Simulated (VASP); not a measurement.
# DyN (Fm-3m) in VASP: single point with r2SCAN

Aim: the single point of DyN with r2SCAN.

All numbers are computed with VASP 6.6.1; they aren't measurements. Logs are shortened: lines on timing, memory, paths and dates and some standing lists are left out, and cuts for length are marked.

### 1 The cell of the first run

Symmetry: Fm-3m, No. 225, cubic system. Conventional cell: a = 4.882 Å, b = 4.882 Å, c = 4.882 Å, α = 90.00°, β = 90.00°, γ = 90.00°. Within 3.2 Å of Dy (site symmetry m-3m) lie 6 N at 2.44 Å. N (site symmetry m-3m) has 6 Dy at 2.44 Å within 3.2 Å.

### 2 Single point, r2SCAN, collinear spin, ferromagnetic start

POSCAR reads:

```
DyN
1.0
    0.0000000000      2.4411556707      2.4411556707
    2.4411556707      0.0000000000      2.4411556707
    2.4411556707      2.4411556707      0.0000000000
Dy N
1 1
Direct
    0.0000000000      0.0000000000      0.0000000000
    0.5000000000      0.5000000000      0.5000000000
```

INCAR.step1 reads:

```
PREC = Accurate
ENCUT = 520
ISMEAR = 0
SIGMA = 0.05
LREAL = False
LASPH = True
NELM = 150
ISPIN = 2
MAGMOM = 5.44 0
LMAXMIX = 6
NBANDS = 24
GGA = PE
ALGO = Normal
EDIFF = 1E-4
LWAVE = True
LCHARG = False
```

INCAR.step2 reads:

```
PREC = Accurate
ENCUT = 520
EDIFF = 1E-7
ISMEAR = 0
SIGMA = 0.05
LREAL = False
LASPH = True
NELM = 150
ALGO = Normal
ISIF = 2
LWAVE = False
LCHARG = False
ISPIN = 2
MAGMOM = 5.44 0
LORBIT = 11
LMAXMIX = 6
METAGGA = R2SCAN
LMIXTAU = True
NBANDS = 24
ISTART = 1
```

KPOINTS reads:

```
regular mesh
0
Gamma
  12 12 12
```

Potentials or basis: VASP PAW PBE potentials, release 64 (Dy, N).

The run is started by

```sh
$ cat potpaw_PBE.64/Dy/POTCAR potpaw_PBE.64/N/POTCAR > POTCAR
$ cp INCAR.step1 INCAR
$ mpirun -np 1 vasp_std > vasp.out
$ cp INCAR.step2 INCAR
$ mpirun -np 1 vasp_std > vasp.out
```

OUTCAR:

```text
PREC = Accurate
   ENCUT = 520
   EDIFF = 1E-7
   ISMEAR = 0
   LREAL = False
   LASPH = True
   NELM = 150
   ISIF = 2
   ISPIN = 2
   LORBIT = 11
   METAGGA = R2SCAN
   ISTART = 1

 ion  position               nearest neighbor table
   1  0.000  0.000  0.000-   2 2.44   2 2.44   2 2.44   2 2.44   2 2.44   2 2.44
   2  0.500  0.500  0.500-   1 2.44   1 2.44   1 2.44   1 2.44   1 2.44   1 2.44

  LATTYP: Found a face centered cubic cell.
 ALAT       =     4.8823113414

  Lattice vectors:

 A1 = (   0.0000000000,   2.4411556707,   2.4411556707)
 A2 = (   2.4411556707,   0.0000000000,   2.4411556707)
 A3 = (   2.4411556707,   2.4411556707,   0.0000000000)

Analysis of symmetry for initial positions (statically):
=====================================================================
 Subroutine PRICEL returns:
 Original cell was already a primitive cell.

 Routine SETGRP: Setting up the symmetry group for a
 face centered cubic supercell.

 Subroutine GETGRP returns: Found 48 space group operations
 (whereof 48 operations were pure point group operations)
 out of a pool of 48 trial point group operations.

The static configuration has the point symmetry O_h .

Analysis of symmetry for dynamics (positions and initial velocities):
=====================================================================
 Subroutine PRICEL returns:
 Original cell was already a primitive cell.

 Routine SETGRP: Setting up the symmetry group for a
 face centered cubic supercell.

 Subroutine GETGRP returns: Found 48 space group operations
 (whereof 48 operations were pure point group operations)
 out of a pool of 48 trial point group operations.

The dynamic configuration has the point symmetry O_h .

Analysis of structural, dynamic, and magnetic symmetry:
=====================================================================
 Subroutine PRICEL returns:
 Original cell was already a primitive cell.

 Routine SETGRP: Setting up the symmetry group for a
 face centered cubic supercell.

 Subroutine GETGRP returns: Found 48 space group operations
 (whereof 48 operations were pure point group operations)
 out of a pool of 48 trial point group operations.

The overall configuration has the point symmetry O_h .

 Subroutine INISYM returns: Found 48 space group operations
 (whereof 48 operations are pure point group operations),
 and found     1 'primitive' translations

----------------------------------------------------------------------------------------

                                     Primitive cell

  volume of cell :      29.0949

  direct lattice vectors                    reciprocal lattice vectors
     0.000000000  2.441155671  2.441155671    -0.204821022  0.204821022  0.204821022
     2.441155671  0.000000000  2.441155671     0.204821022 -0.204821022  0.204821022
     2.441155671  2.441155671  0.000000000     0.204821022  0.204821022 -0.204821022

  length of vectors
     3.452315457  3.452315457  3.452315457     0.354760417  0.354760417  0.354760417

  position of ions in fractional coordinates (direct lattice)
     0.000000000  0.000000000  0.000000000
     0.500000000  0.500000000  0.500000000

  ion indices of the primitive-cell ions
   primitive index   ion index
                 1           1
                 2           2

----------------------------------------------------------------------------------------

 KPOINTS: regular mesh

Automatic generation of k-mesh.
 Grid dimensions read from file:
 generate k-points for:   12   12   12

 Generating k-lattice:

  Cartesian coordinates                     Fractional coordinates (reciprocal lattice)
    -0.017068419  0.017068419  0.017068419     0.083333333  0.000000000  0.000000000
     0.017068419 -0.017068419  0.017068419     0.000000000  0.083333333  0.000000000
     0.017068419  0.017068419 -0.017068419     0.000000000  0.000000000  0.083333333

  Length of vectors
     0.029563368  0.029563368  0.029563368

  Shift w.r.t. Gamma in fractional coordinates (k-lattice)
     0.000000000  0.000000000  0.000000000

 Subroutine IBZKPT returns following result:
 ===========================================

 Found     72 irreducible k-points:

 Following reciprocal coordinates:
            Coordinates               Weight
  0.000000  0.000000  0.000000      1.000000
  0.083333  0.000000  0.000000      8.000000
  0.166667  0.000000  0.000000      8.000000
  0.250000  0.000000  0.000000      8.000000
  0.333333  0.000000  0.000000      8.000000
  0.416667  0.000000  0.000000      8.000000
[... 16 lines left out ...]
  0.500000  0.166667  0.000000     24.000000
 -0.416667  0.166667  0.000000     24.000000
 [... further k-points ...]
   k-points           NKPTS =     72   k-points in BZ     NKDIM =     72   number of bands    NBANDS=     24
   number of dos      NEDOS =    301   number of ions     NIONS =      2
   total plane-waves  NPLWV =  21952
   dimension x,y,z NGX =    28 NGY =   28 NGZ =   28
   dimension x,y,z NGXF=    56 NGYF=   56 NGZF=   56
   ions per type =               1   1
   NGX,Y,Z   is equivalent  to a cutoff of  13.48, 13.48, 13.48 a.u.
   NGXF,Y,Z  is equivalent  to a cutoff of  26.97, 26.97, 26.97 a.u.
 SYSTEM =  unknown system
   PREC   = accura    normal or accurate (medium, high low for compatibility)
   ISTART =      1    job   : 0-new  1-cont  2-samecut
   ICHARG =      0    charge: 1-file 2-atom 10-const
   ISPIN  =      2    spin polarized calculation?
   LNONCOLLINEAR =      F non collinear calculations
   LSORBIT =      F    spin-orbit coupling
   LASPH  =      T    aspherical Exc in radial PAW
   ENCUT  =  520.0 eV  38.22 Ry    6.18 a.u.   6.42  6.42  6.42*2*pi/ulx,y,z
   NELM   =    150;   NELMIN=  2; NELMDL=  0     # of ELM steps
   EDIFF  = 0.1E-06   stopping-criterion for ELM
   LREAL  =      F    real-space projection
   EDIFFG = 0.1E-05   stopping-criterion for IOM
   NSW    =      0    number of steps for IOM
   IBRION =     -1    ionic relax: 0-MD 1-quasi-New 2-CG
   NFREE  =      0    steps in history (QN), initial steepest desc. (CG)
   ISIF   =      2    stress and relaxation
   ISYM   =      2    0-nonsym 1-usesym 2-fastsym
   POTIM  = 0.5000    time-step for ionic-motion
   TEBEG  =    0.0;   TEEND  =   0.0 temperature during run
   PSTRESS=    0.0 pullay stress
   NELECT =      25.0000    total number of electrons
   NUPDOWN=      -1.0000    fix difference up-down
   EMIN   =  10.00;   EMAX   =-10.00  energy-range for DOS
   EFERMI =   0.00;   METHOD = LEGACY
   ISMEAR =     0;   SIGMA  =   0.05  broadening in eV -4-tet -1-fermi 0-gaus
   EFERMI_NEDOS =   21; number of points for ismear=-14 and -15
   IALGO  =     38    algorithm
   IMIX   =      4    mixing-type and parameters
     AMIX     =   0.40;   BMIX     =  1.00
     AMIX_MAG =   1.60;   BMIX_MAG =  1.00
  volume/ion in A,a.u.               =      14.55        98.17
  Fermi-wavevector in a.u.,A,eV,Ry     =   1.556381  2.941134 32.957705  2.422323
  Thomas-Fermi vector in A             =   2.660185
   LORBIT       =     11    0 simple, 1 ext, 2 COOP (PROOUT), +10 PAW based schemes
   METAGGA = R2SCAN    functional components
   LHFCALC =     F    Hartree Fock is set to
   AEXX    =    0.0000 exact exchange contribution
   IVDW    =     0    specifies the selected vdW correction
   LEPSILON=     F    determine dielectric tensor
   LRPA    =     F    only Hartree local field effects (RPA)
 spin polarized calculation
 Gauss-broadening in eV      SIGMA  =   0.05
  energy-cutoff  :      520.00
  volume of cell :       29.09
 maximum number of plane-waves:       817
 NGX is ok and might be reduce to    28
   NGX = 13   NGY = 13   NGZ = 13

 number of electron      25.0000005 magnetization       5.0068675

 Free energy of the ion-electron system (eV)
  ---------------------------------------------------
  ext. energy  EPLUGINS =         0.00000000
  ---------------------------------------------------
  free energy    TOTEN  =       -50.50866914 eV

  energy without entropy =      -50.50144770  energy(sigma->0) =      -50.50505842

 E-fermi :   3.9730     XC(G=0): -12.6839

 val. band max:        3.9653426647   @ k =   0.4167   0.3333   0.0833
 cond. band min:       3.9739238638   @ k =   0.4167   0.4167   0.0000
 fundamental gap:      0.0085811991
 Fermi energy:         3.9730440526

 spin component 1

 k-point     1 :       0.0000    0.0000    0.0000
  band No.  band energies     occupation
      1     -44.3556      1.00000
      2     -18.9447      1.00000
      3     -18.9446      1.00000
      4     -18.9446      1.00000
      5     -10.4525      1.00000
      6      -0.6838      1.00000
[... 16 lines left out ...]
     23      29.1196      0.00000
     24      29.1196      0.00000
[... 598 lines left out ...]
      2     -19.9484      1.00000
      3     -19.2149      1.00000
      4     -19.0653      1.00000
      5      -8.9018      1.00000
      6      -0.4670      1.00000
[... 16 lines left out ...]
     23      19.3635      0.00000
     24      19.8891      0.00000

 [... further k-points ...]

 spin component 2

 k-point     1 :       0.0000    0.0000    0.0000
  band No.  band energies     occupation
      1     -41.6846      1.00000
      2     -17.0887      1.00000
      3     -17.0875      1.00000
      4     -17.0875      1.00000
      5     -10.3274      1.00000
      6       2.8725      1.00000
[... 16 lines left out ...]
     23      29.9568      0.00000
     24      29.9578      0.00000
[... 598 lines left out ...]
      2     -18.3581      1.00000
      3     -17.4176      1.00000
      4     -17.2304      1.00000
      5      -8.6505      1.00000
      6      -0.0875      1.00000
[... 16 lines left out ...]
     23      20.1679      0.00000
     24      20.4318      0.00000

 [... further k-points ...]
[... 5 lines left out ...]
  --------------------------------------------------------------------------------------
  -------------------------------------------------------------------------------------
  Total       -0.1388368     -0.1388368     -0.1388368     -0.0000000     -0.0000000     -0.0000000
  in kB       -7.6453750     -7.6453750     -7.6453750     -0.0000000     -0.0000000     -0.0000000
  external PRESSURE =      -7.6453750 kB  Pullay stress =       0.0000000 kB

 VOLUME and BASIS-vectors are now :
 -----------------------------------------------------------------------------
  energy-cutoff  :      520.00
  volume of cell :       29.09
      direct lattice vectors                 reciprocal lattice vectors
     0.000000000  2.441155671  2.441155671    -0.204821022  0.204821022  0.204821022
     2.441155671  0.000000000  2.441155671     0.204821022 -0.204821022  0.204821022
     2.441155671  2.441155671  0.000000000     0.204821022  0.204821022 -0.204821022

 POSITION                                       TOTAL-FORCE (eV/Angst)
 -----------------------------------------------------------------------------------
      0.00000      0.00000      0.00000         0.000000      0.000000      0.000000
      2.44116      2.44116      2.44116        -0.000000     -0.000000     -0.000000
 -----------------------------------------------------------------------------------
    total drift:                               -0.000000      0.000000      0.000000

  FREE ENERGIE OF THE ION-ELECTRON SYSTEM (eV)
  ---------------------------------------------------
  free  energy   TOTEN  =       -50.5086691401 eV

  energy  without entropy=      -50.5014477018  energy(sigma->0) =      -50.50505842

 total charge

# of ion       s       p       d       f       tot
--------------------------------------------------
    1        2.101   5.913   0.615   9.067  17.696
    2        1.254   2.435   0.000   0.000   3.688
--------------------------------------------------
tot          3.355   8.347   0.615   9.067  21.384

 magnetization (x)

# of ion       s       p       d       f       tot
--------------------------------------------------
    1        0.005  -0.084   0.038   4.890   4.849
    2       -0.003   0.004   0.000   0.000   0.001
--------------------------------------------------
tot          0.002  -0.080   0.038   4.890   4.849
```

Run time: 12 min. Hardware: 1 thread of Intel Xeon Platinum 8488C (Sapphire Rapids), shared host; peak memory 0.27 GiB.

What came out:

```yaml
Free_energy: -50.5087 eV
Pressure: -0.8 GPa
Band_gap_on_the_k_mesh: zero (filled and empty bands overlap)
Net_moment: 5.01 μB per cell
Site_moments: Dy +4.85; N +0.00 μB
Valence_electrons_inside_the_program's_atomic_spheres: Dy 17.70; N 3.69
```

Caveat: the magnetic or orbital state may not be the lowest; the PAW data sets were made with another functional, which shifts forces and pressure a little; spin-orbit coupling is left out, which moves the levels of the heavy elements; without U or exact exchange the f levels are misplaced, which can shift volumes.
